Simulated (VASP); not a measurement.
## ZrRe2 with r2SCAN + rVV10: from relaxation to properties

Aim: relax ZrRe2 with r2SCAN + rVV10, compute its properties on that cell and hold them against experiment. The steps: relaxing cell and atoms (r2SCAN + rVV10), single point with fields (r2SCAN + rVV10), bands along the symmetry lines (r2SCAN + rVV10), total and projected DOS (r2SCAN + rVV10), zone-centre phonons (r2SCAN + rVV10), field gradients at the nuclei (r2SCAN + rVV10) and optical spectrum (r2SCAN + rVV10). The start is a cell from a database of measured crystal structures.

Main program and level: VASP 6.6.1; r2SCAN with rVV10; plane waves and PAW (Zr_sv, Re).

The experiments to compare with:

For ZrRe2, hexagonal C14 Laves (MgZn2-type) (arc-melted polycrystal, not annealed, 300 K), “Weakly Coupled Type-II Superconductivity in a Laves compound ZrRe2” (2024, arxiv:2407.10268) gives, by powder XRD, Rietveld refinement: lattice constant a 5.2682 ± 0.0005 Å; lattice constant c 8.6304 ± 0.0005 Å.

## 1. The starting structure

Before any relaxation, the start is as follows. The structure is hexagonal, space group P6_3/mmc (No. 194). The conventional cell has a = 5.261 Å, b = 5.261 Å, c = 8.593 Å, α = 90.00°, β = 90.00°, γ = 120.00°. Nearest to Zr lie 12 Re at 3.05 to 3.11 Å and 4 Zr at 3.20 to 3.30 Å. Re has 6 Re at 2.63 to 2.64 Å and 6 Zr at 3.05 to 3.11 Å nearest. Nearest to Re lie 6 Re at 2.63 Å and 6 Zr at 3.08 Å. Farther neighbours are not listed.

As a file:

```cif
data_structure
_symmetry_space_group_name_H-M 'P 1'
_symmetry_Int_Tables_number 1
_cell_length_a 5.2610
_cell_length_b 5.2610
_cell_length_c 8.5930
_cell_angle_alpha 90.000
_cell_angle_beta 90.000
_cell_angle_gamma 120.000
_cell_volume 205.97
loop_
_atom_site_label
_atom_site_type_symbol
_atom_site_fract_x
_atom_site_fract_y
_atom_site_fract_z
_atom_site_occupancy
Zr1 Zr 0.33333 0.66667 0.05800 1
Zr2 Zr 0.66667 0.33333 0.55800 1
Zr3 Zr 0.33333 0.66667 0.44200 1
Zr4 Zr 0.66667 0.33333 0.94200 1
Re5 Re 0.83300 0.66600 0.25000 1
Re6 Re 0.16700 0.83300 0.75000 1
Re7 Re 0.33400 0.16700 0.25000 1
Re8 Re 0.16700 0.33400 0.75000 1
Re9 Re 0.83300 0.16700 0.25000 1
Re10 Re 0.66600 0.83300 0.75000 1
Re11 Re 0.00000 0.00000 0.00000 1
Re12 Re 0.00000 0.00000 0.50000 1
```

## 2. Relaxing cell and atoms (r2SCAN + rVV10)

Properties are meant for the cell that this level of theory prefers, so cell and atoms are relaxed first (ISIF = 3) until forces and stress are small; EDIFFG sets the threshold. r2SCAN adds the kinetic-energy density, costs more than a GGA and is run with LASPH. LUSE_VDW switches on a nonlocal correlation term for dispersion.

Contents of INCAR:

```
SYSTEM = ZrRe2
PREC = Accurate
ENCUT = 400
EDIFF = 1E-06
NELM = 100
ISMEAR = 1
SIGMA = 0.2
LREAL = .FALSE.
ALGO = Normal
METAGGA = R2SCAN
LUSE_VDW = .TRUE.
IVDW_NL = 2
BPARAM = 11.95
CPARAM = 0.0093
LASPH = .TRUE.
NBANDS = 64
LORBIT = 11
LWAVE = .FALSE.
LCHARG = .FALSE.
KPAR = 8
IBRION = 2
NSW = 60
ISIF = 3
EDIFFG = -0.01
```

Contents of POSCAR:

```
ZrRe2
1.0
    5.2610000000      0.0000000000      0.0000000000
   -2.6305000000      4.5561596493      0.0000000000
    0.0000000000      0.0000000000      8.5930000000
Zr Re
4 8
Direct
    0.3333333333      0.6666666667      0.0580000000
    0.6666666667      0.3333333333      0.5580000000
    0.3333333333      0.6666666667      0.4420000000
    0.6666666667      0.3333333333      0.9420000000
    0.8330000000      0.6660000000      0.2500000000
    0.1670000000      0.8330000000      0.7500000000
    0.3340000000      0.1670000000      0.2500000000
    0.1670000000      0.3340000000      0.7500000000
    0.8330000000      0.1670000000      0.2500000000
    0.6660000000      0.8330000000      0.7500000000
    0.0000000000      0.0000000000      0.0000000000
    0.0000000000      0.0000000000      0.5000000000
```

Contents of KPOINTS:

```
Automatic mesh
0
Gamma
6 6 3
0 0 0
```

PAW data sets: Zr_sv and Re (PBE family, release 64).

Run with:

```console
> mpirun -np 8 vasp_std
```

Log:

```text
[banner, memory and clock lines left out]
running    8 mpi-ranks, on    1 nodes
 distrk:  each k-point on    1 cores,    8 groups
 distr:  one band on    1 cores,    1 groups

 POSCAR found type information on POSCAR ZrRe
 POSCAR found :  2 types and      12 ions
|                                                                             |
|           W    W    AA    RRRRR   N    N  II  N    N   GGGG   !!!           |
|           W    W   A  A   R    R  NN   N  II  NN   N  G    G  !!!           |
|           W    W  A    A  R    R  N N  N  II  N N  N  G       !!!           |
|           W WW W  AAAAAA  RRRRR   N  N N  II  N  N N  G  GGG   !            |
|           WW  WW  A    A  R   R   N   NN  II  N   NN  G    G                |
|           W    W  A    A  R    R  N    N  II  N    N   GGGG   !!!           |
|                                                                             |
|     For optimal performance we recommend to set                             |
|       NCORE = 2 up to number-of-cores-per-socket                            |
|     NCORE specifies how many cores store one orbital (NPAR=cpu/NCORE).      |
|     This setting can greatly improve the performance of VASP for DFT.       |
|     The default, NCORE=1 might be grossly inefficient on modern             |
|     multi-core architectures or massively parallel machines. Do your        |
|     Unfortunately you need to use the default for GW and RPA                |
|     calculations (for HF NCORE is supported but not extensively tested      |
|     yet).                                                                   |
|                                                                             |

|                                                                             |
|               ----> ADVICE to this user running VASP <----                  |
|                                                                             |
|     You have switched on vdW-DFT.                                           |
|     This routine was written and supplied by Jiri Klimes. We recommend      |
|     that you carefully read and cite the following publications:            |
|       J. Klimes, D.R. Bowler, A. Michelides                                 |
|          J. Phys.: Cond Matt. 22 022201 (2010)                              |
|       J. Klimes, D.R. Bowler, A. Michelides                                 |
|          Phys. Rev. B. 83, 195131 (2011)                                    |
|     and references therein.                                                 |
|                                                                             |

|                                                                             |
|               ----> ADVICE to this user running VASP <----                  |
|                                                                             |
|     You enforced a specific xc type in the INCAR file but a different       |
|     [... a line on the potential file left out ...]
|     I HOPE YOU KNOW WHAT YOU ARE DOING!                                     |
|                                                                             |

 LDA part: xc-table for (None), standard interpolation
 POSCAR, INCAR and KPOINTS ok, starting setup
 FFT: planning ... GRIDC
 FFT: planning ... GRID_SOFT
 FFT: planning ... GRID
 WAVECAR not read
 entering main loop
       N       E                     dE             d eps       ncg     rms          rms(c)
Total rVV10 correction in eV:      2.0408706   141.1329147
Total rVV10 correction in eV:      2.0408706   141.1329147
Total rVV10 correction in eV:      2.0408706   141.1329147
Total rVV10 correction in eV:      2.0408706   141.1329147
Total rVV10 correction in eV:      2.0408706   141.1329147
Total rVV10 correction in eV:      2.0408706   141.1329147
Total rVV10 correction in eV:      2.0408706   141.1329147
Total rVV10 correction in eV:      2.0408706   141.1329147
DAV:   1     0.110913564785E+04    0.11091E+04   -0.37566E+04  3208   0.182E+03
DAV:   2    -0.277268947548E+03   -0.13864E+04   -0.13259E+04  3328   0.161E+03
DAV:   3    -0.488677368176E+03   -0.21141E+03   -0.19642E+03  3552   0.639E+02
DAV:   4    -0.530667969132E+03   -0.41991E+02   -0.40346E+02  3440   0.280E+02
DAV:   5    -0.540697816582E+03   -0.10030E+02   -0.98261E+01  3264   0.121E+02    0.813E+01
Total rVV10 correction in eV:      1.8804631   141.1329144
Total rVV10 correction in eV:      1.8804631   141.1329144
Total rVV10 correction in eV:      1.8804631   141.1329144
Total rVV10 correction in eV:      1.8804631   141.1329144
Total rVV10 correction in eV:      1.8804631   141.1329144
Total rVV10 correction in eV:      1.8804631   141.1329144
Total rVV10 correction in eV:      1.8804631   141.1329144
Total rVV10 correction in eV:      1.8804631   141.1329144
DAV:   6    -0.514249933153E+03    0.26448E+02   -0.36275E+01  3336   0.609E+01    0.310E+01
Total rVV10 correction in eV:      1.7981987   141.1329144
Total rVV10 correction in eV:      1.7981987   141.1329144
Total rVV10 correction in eV:      1.7981987   141.1329144
Total rVV10 correction in eV:      1.7981987   141.1329144
Total rVV10 correction in eV:      1.7981987   141.1329144
Total rVV10 correction in eV:      1.7981987   141.1329144
Total rVV10 correction in eV:      1.7981987   141.1329144
Total rVV10 correction in eV:      1.7981987   141.1329144
DAV:   7    -0.513974435074E+03    0.27550E+00   -0.16089E+01  3336   0.296E+01    0.129E+01
Total rVV10 correction in eV:      1.7699918   141.1329144
Total rVV10 correction in eV:      1.7699918   141.1329144
Total rVV10 correction in eV:      1.7699918   141.1329144
Total rVV10 correction in eV:      1.7699918   141.1329144
Total rVV10 correction in eV:      1.7699918   141.1329144
Total rVV10 correction in eV:      1.7699918   141.1329144
Total rVV10 correction in eV:      1.7699918   141.1329144
Total rVV10 correction in eV:      1.7699918   141.1329144
DAV:   8    -0.513650915860E+03    0.32352E+00   -0.51002E+00  3464   0.270E+01    0.281E+00
Total rVV10 correction in eV:      1.7666518   141.1329144
Total rVV10 correction in eV:      1.7666518   141.1329144
Total rVV10 correction in eV:      1.7666518   141.1329144
Total rVV10 correction in eV:      1.7666518   141.1329144
Total rVV10 correction in eV:      1.7666518   141.1329144
Total rVV10 correction in eV:      1.7666518   141.1329144
Total rVV10 correction in eV:      1.7666518   141.1329144
Total rVV10 correction in eV:      1.7666518   141.1329144
DAV:   9    -0.513747291181E+03   -0.96375E-01   -0.10560E+00  3480   0.953E+00    0.170E+00
Total rVV10 correction in eV:      1.7644104   141.1329144
[...]
Total rVV10 correction in eV:      1.8059711   141.1329159
Total rVV10 correction in eV:      1.8059711   141.1329159
Total rVV10 correction in eV:      1.8059711   141.1329159
Total rVV10 correction in eV:      1.8059711   141.1329159
Total rVV10 correction in eV:      1.8059711   141.1329159
Total rVV10 correction in eV:      1.8059711   141.1329159
Total rVV10 correction in eV:      1.8059711   141.1329159
Total rVV10 correction in eV:      1.8059711   141.1329159
DAV:  11    -0.513765233234E+03   -0.18579E-05   -0.68854E-06  1920   0.427E-02    0.955E-03
Total rVV10 correction in eV:      1.8059752   141.1329159
Total rVV10 correction in eV:      1.8059752   141.1329159
Total rVV10 correction in eV:      1.8059752   141.1329159
Total rVV10 correction in eV:      1.8059752   141.1329159
Total rVV10 correction in eV:      1.8059752   141.1329159
Total rVV10 correction in eV:      1.8059752   141.1329159
Total rVV10 correction in eV:      1.8059752   141.1329159
Total rVV10 correction in eV:      1.8059752   141.1329159
DAV:  12    -0.513765233562E+03   -0.32803E-06   -0.35688E-06  1680   0.189E-02
Total rVV10 correction in eV:      1.8059597   141.1329159
Total rVV10 correction in eV:      1.8059597   141.1329159
Total rVV10 correction in eV:      1.8059597   141.1329159
Total rVV10 correction in eV:      1.8059597   141.1329159
Total rVV10 correction in eV:      1.8059597   141.1329159
Total rVV10 correction in eV:      1.8059597   141.1329159
Total rVV10 correction in eV:      1.8059597   141.1329159
Total rVV10 correction in eV:      1.8059597   141.1329159
Total rVV10 correction in eV:      1.8059755   141.1329159
Total rVV10 correction in eV:      1.8059755   141.1329159
Total rVV10 correction in eV:      1.8059755   141.1329159
Total rVV10 correction in eV:      1.8059755   141.1329159
Total rVV10 correction in eV:      1.8059755   141.1329159
Total rVV10 correction in eV:      1.8059755   141.1329159
Total rVV10 correction in eV:      1.8059755   141.1329159
Total rVV10 correction in eV:      1.8059755   141.1329159
   2 F= -.51376523E+03 E0= -.51376505E+03  d E =0.225567E-02
[... from here on, the cycles between the ionic steps are left out ...]
   3 F= -.51394381E+03 E0= -.51394637E+03  d E =-.176319E+00
   4 F= -.51385430E+03 E0= -.51385369E+03  d E =0.895088E-01
   5 F= -.51396457E+03 E0= -.51396621E+03  d E =-.207616E-01
   6 F= -.51396943E+03 E0= -.51397093E+03  d E =-.486318E-02
   7 F= -.51397169E+03 E0= -.51397328E+03  d E =-.711587E-02
   8 F= -.51397216E+03 E0= -.51397365E+03  d E =-.759279E-02
   9 F= -.51397272E+03 E0= -.51397408E+03  d E =-.558379E-03
  10 F= -.51397343E+03 E0= -.51397484E+03  d E =-.126763E-02
  11 F= -.51397373E+03 E0= -.51397484E+03  d E =-.302905E-03
 trial-energy change:   -0.000303  1 .order   -0.000287   -0.001322    0.000747
 step:   0.4255(harm=  0.4187)  dis= 0.00162  next Energy=  -513.973863 (dE=-0.433E-03)
 bond charge predicted
       N       E                     dE             d eps       ncg     rms          rms(c)
Total rVV10 correction in eV:      1.7668724   141.1329149
Total rVV10 correction in eV:      1.7668724   141.1329149
Total rVV10 correction in eV:      1.7668724   141.1329149
Total rVV10 correction in eV:      1.7668724   141.1329149
Total rVV10 correction in eV:      1.7668724   141.1329149
Total rVV10 correction in eV:      1.7668724   141.1329149
Total rVV10 correction in eV:      1.7668724   141.1329149
Total rVV10 correction in eV:      1.7668724   141.1329149
DAV:   1    -0.513973587229E+03    0.14485E-03   -0.35993E-02  2472   0.181E+00    0.151E-01
Total rVV10 correction in eV:      1.7672016   141.1329149
Total rVV10 correction in eV:      1.7672016   141.1329149
Total rVV10 correction in eV:      1.7672016   141.1329149
Total rVV10 correction in eV:      1.7672016   141.1329149
Total rVV10 correction in eV:      1.7672016   141.1329149
Total rVV10 correction in eV:      1.7672016   141.1329149
Total rVV10 correction in eV:      1.7672016   141.1329149
Total rVV10 correction in eV:      1.7672016   141.1329149
DAV:   2    -0.513973856189E+03   -0.26896E-03   -0.24486E-03  3008   0.575E-01    0.103E-01
Total rVV10 correction in eV:      1.7673178   141.1329149
Total rVV10 correction in eV:      1.7673178   141.1329149
Total rVV10 correction in eV:      1.7673178   141.1329149
Total rVV10 correction in eV:      1.7673178   141.1329149
Total rVV10 correction in eV:      1.7673178   141.1329149
Total rVV10 correction in eV:      1.7673178   141.1329149
Total rVV10 correction in eV:      1.7673178   141.1329149
Total rVV10 correction in eV:      1.7673178   141.1329149
DAV:   3    -0.513973866168E+03   -0.99794E-05   -0.27025E-04  3216   0.185E-01    0.261E-02
Total rVV10 correction in eV:      1.7674023   141.1329149
Total rVV10 correction in eV:      1.7674023   141.1329149
Total rVV10 correction in eV:      1.7674023   141.1329149
Total rVV10 correction in eV:      1.7674023   141.1329149
Total rVV10 correction in eV:      1.7674023   141.1329149
Total rVV10 correction in eV:      1.7674023   141.1329149
Total rVV10 correction in eV:      1.7674023   141.1329149
Total rVV10 correction in eV:      1.7674023   141.1329149
DAV:   4    -0.513973861248E+03    0.49196E-05   -0.71169E-05  3256   0.964E-02    0.277E-02
Total rVV10 correction in eV:      1.7673959   141.1329149
Total rVV10 correction in eV:      1.7673959   141.1329149
Total rVV10 correction in eV:      1.7673959   141.1329149
Total rVV10 correction in eV:      1.7673959   141.1329149
Total rVV10 correction in eV:      1.7673959   141.1329149
Total rVV10 correction in eV:      1.7673959   141.1329149
Total rVV10 correction in eV:      1.7673959   141.1329149
Total rVV10 correction in eV:      1.7673959   141.1329149
DAV:   5    -0.513973859996E+03    0.12521E-05   -0.89024E-06  1856   0.419E-02    0.825E-03
Total rVV10 correction in eV:      1.7673993   141.1329149
Total rVV10 correction in eV:      1.7673993   141.1329149
Total rVV10 correction in eV:      1.7673993   141.1329149
Total rVV10 correction in eV:      1.7673993   141.1329149
Total rVV10 correction in eV:      1.7673993   141.1329149
Total rVV10 correction in eV:      1.7673993   141.1329149
Total rVV10 correction in eV:      1.7673993   141.1329149
Total rVV10 correction in eV:      1.7673993   141.1329149
DAV:   6    -0.513973858721E+03    0.12757E-05   -0.34222E-06  1448   0.245E-02    0.913E-03
Total rVV10 correction in eV:      1.7673997   141.1329149
Total rVV10 correction in eV:      1.7673997   141.1329149
Total rVV10 correction in eV:      1.7673997   141.1329149
Total rVV10 correction in eV:      1.7673997   141.1329149
Total rVV10 correction in eV:      1.7673997   141.1329149
Total rVV10 correction in eV:      1.7673997   141.1329149
Total rVV10 correction in eV:      1.7673997   141.1329149
Total rVV10 correction in eV:      1.7673997   141.1329149
DAV:   7    -0.513973858534E+03    0.18630E-06   -0.21995E-06  1256   0.236E-02
Total rVV10 correction in eV:      1.7674087   141.1329149
Total rVV10 correction in eV:      1.7674087   141.1329149
Total rVV10 correction in eV:      1.7674087   141.1329149
Total rVV10 correction in eV:      1.7674087   141.1329149
Total rVV10 correction in eV:      1.7674087   141.1329149
Total rVV10 correction in eV:      1.7674087   141.1329149
Total rVV10 correction in eV:      1.7674087   141.1329149
Total rVV10 correction in eV:      1.7674087   141.1329149
Total rVV10 correction in eV:      1.7674056   141.1329149
Total rVV10 correction in eV:      1.7674056   141.1329149
Total rVV10 correction in eV:      1.7674056   141.1329149
Total rVV10 correction in eV:      1.7674056   141.1329149
Total rVV10 correction in eV:      1.7674056   141.1329149
Total rVV10 correction in eV:      1.7674056   141.1329149
Total rVV10 correction in eV:      1.7674056   141.1329149
Total rVV10 correction in eV:      1.7674056   141.1329149
  12 F= -.51397386E+03 E0= -.51397507E+03  d E =-.428479E-03
 curvature:  -0.33 expect dE=-0.153E-04 dE for cont linesearch -0.120E-06
 trial: gam= 0.08131 g(F)=  0.202E-04 g(S)=  0.269E-04 ort =-0.339E-04 (trialstep = 0.609E+00)
 search vector abs. value=  0.623E-04
 reached required accuracy - stopping structural energy minimisation
```

It took 24 min on 8 MPI ranks of AMD EPYC 9R14 (Zen 4), shared host; peak memory 4.8 GiB.

The logs omit lines about the potential files and the build; timing stands in the text.

(Continued in part 2 of 9.)

[Lines on the potential files, build, host, timing and source positions are cut from VASP's logs without a mark.]

[Logs are printed without paths, hosts, clocks, repeated set-up lines and the standing remarks that a program may print on its own settings, such as how far it seeks lower states.]

[Hosts, paths, dates, database ids (printed as entryN), source tags and the programs' standing remarks are cut or masked in the printed files.]

[A measured line is paired with the nearest computed mode of its activity, which favours agreement.]

[In band tables of VASP the shares of atoms and orbitals are scaled to a sum of 1 inside the atoms' spheres.]
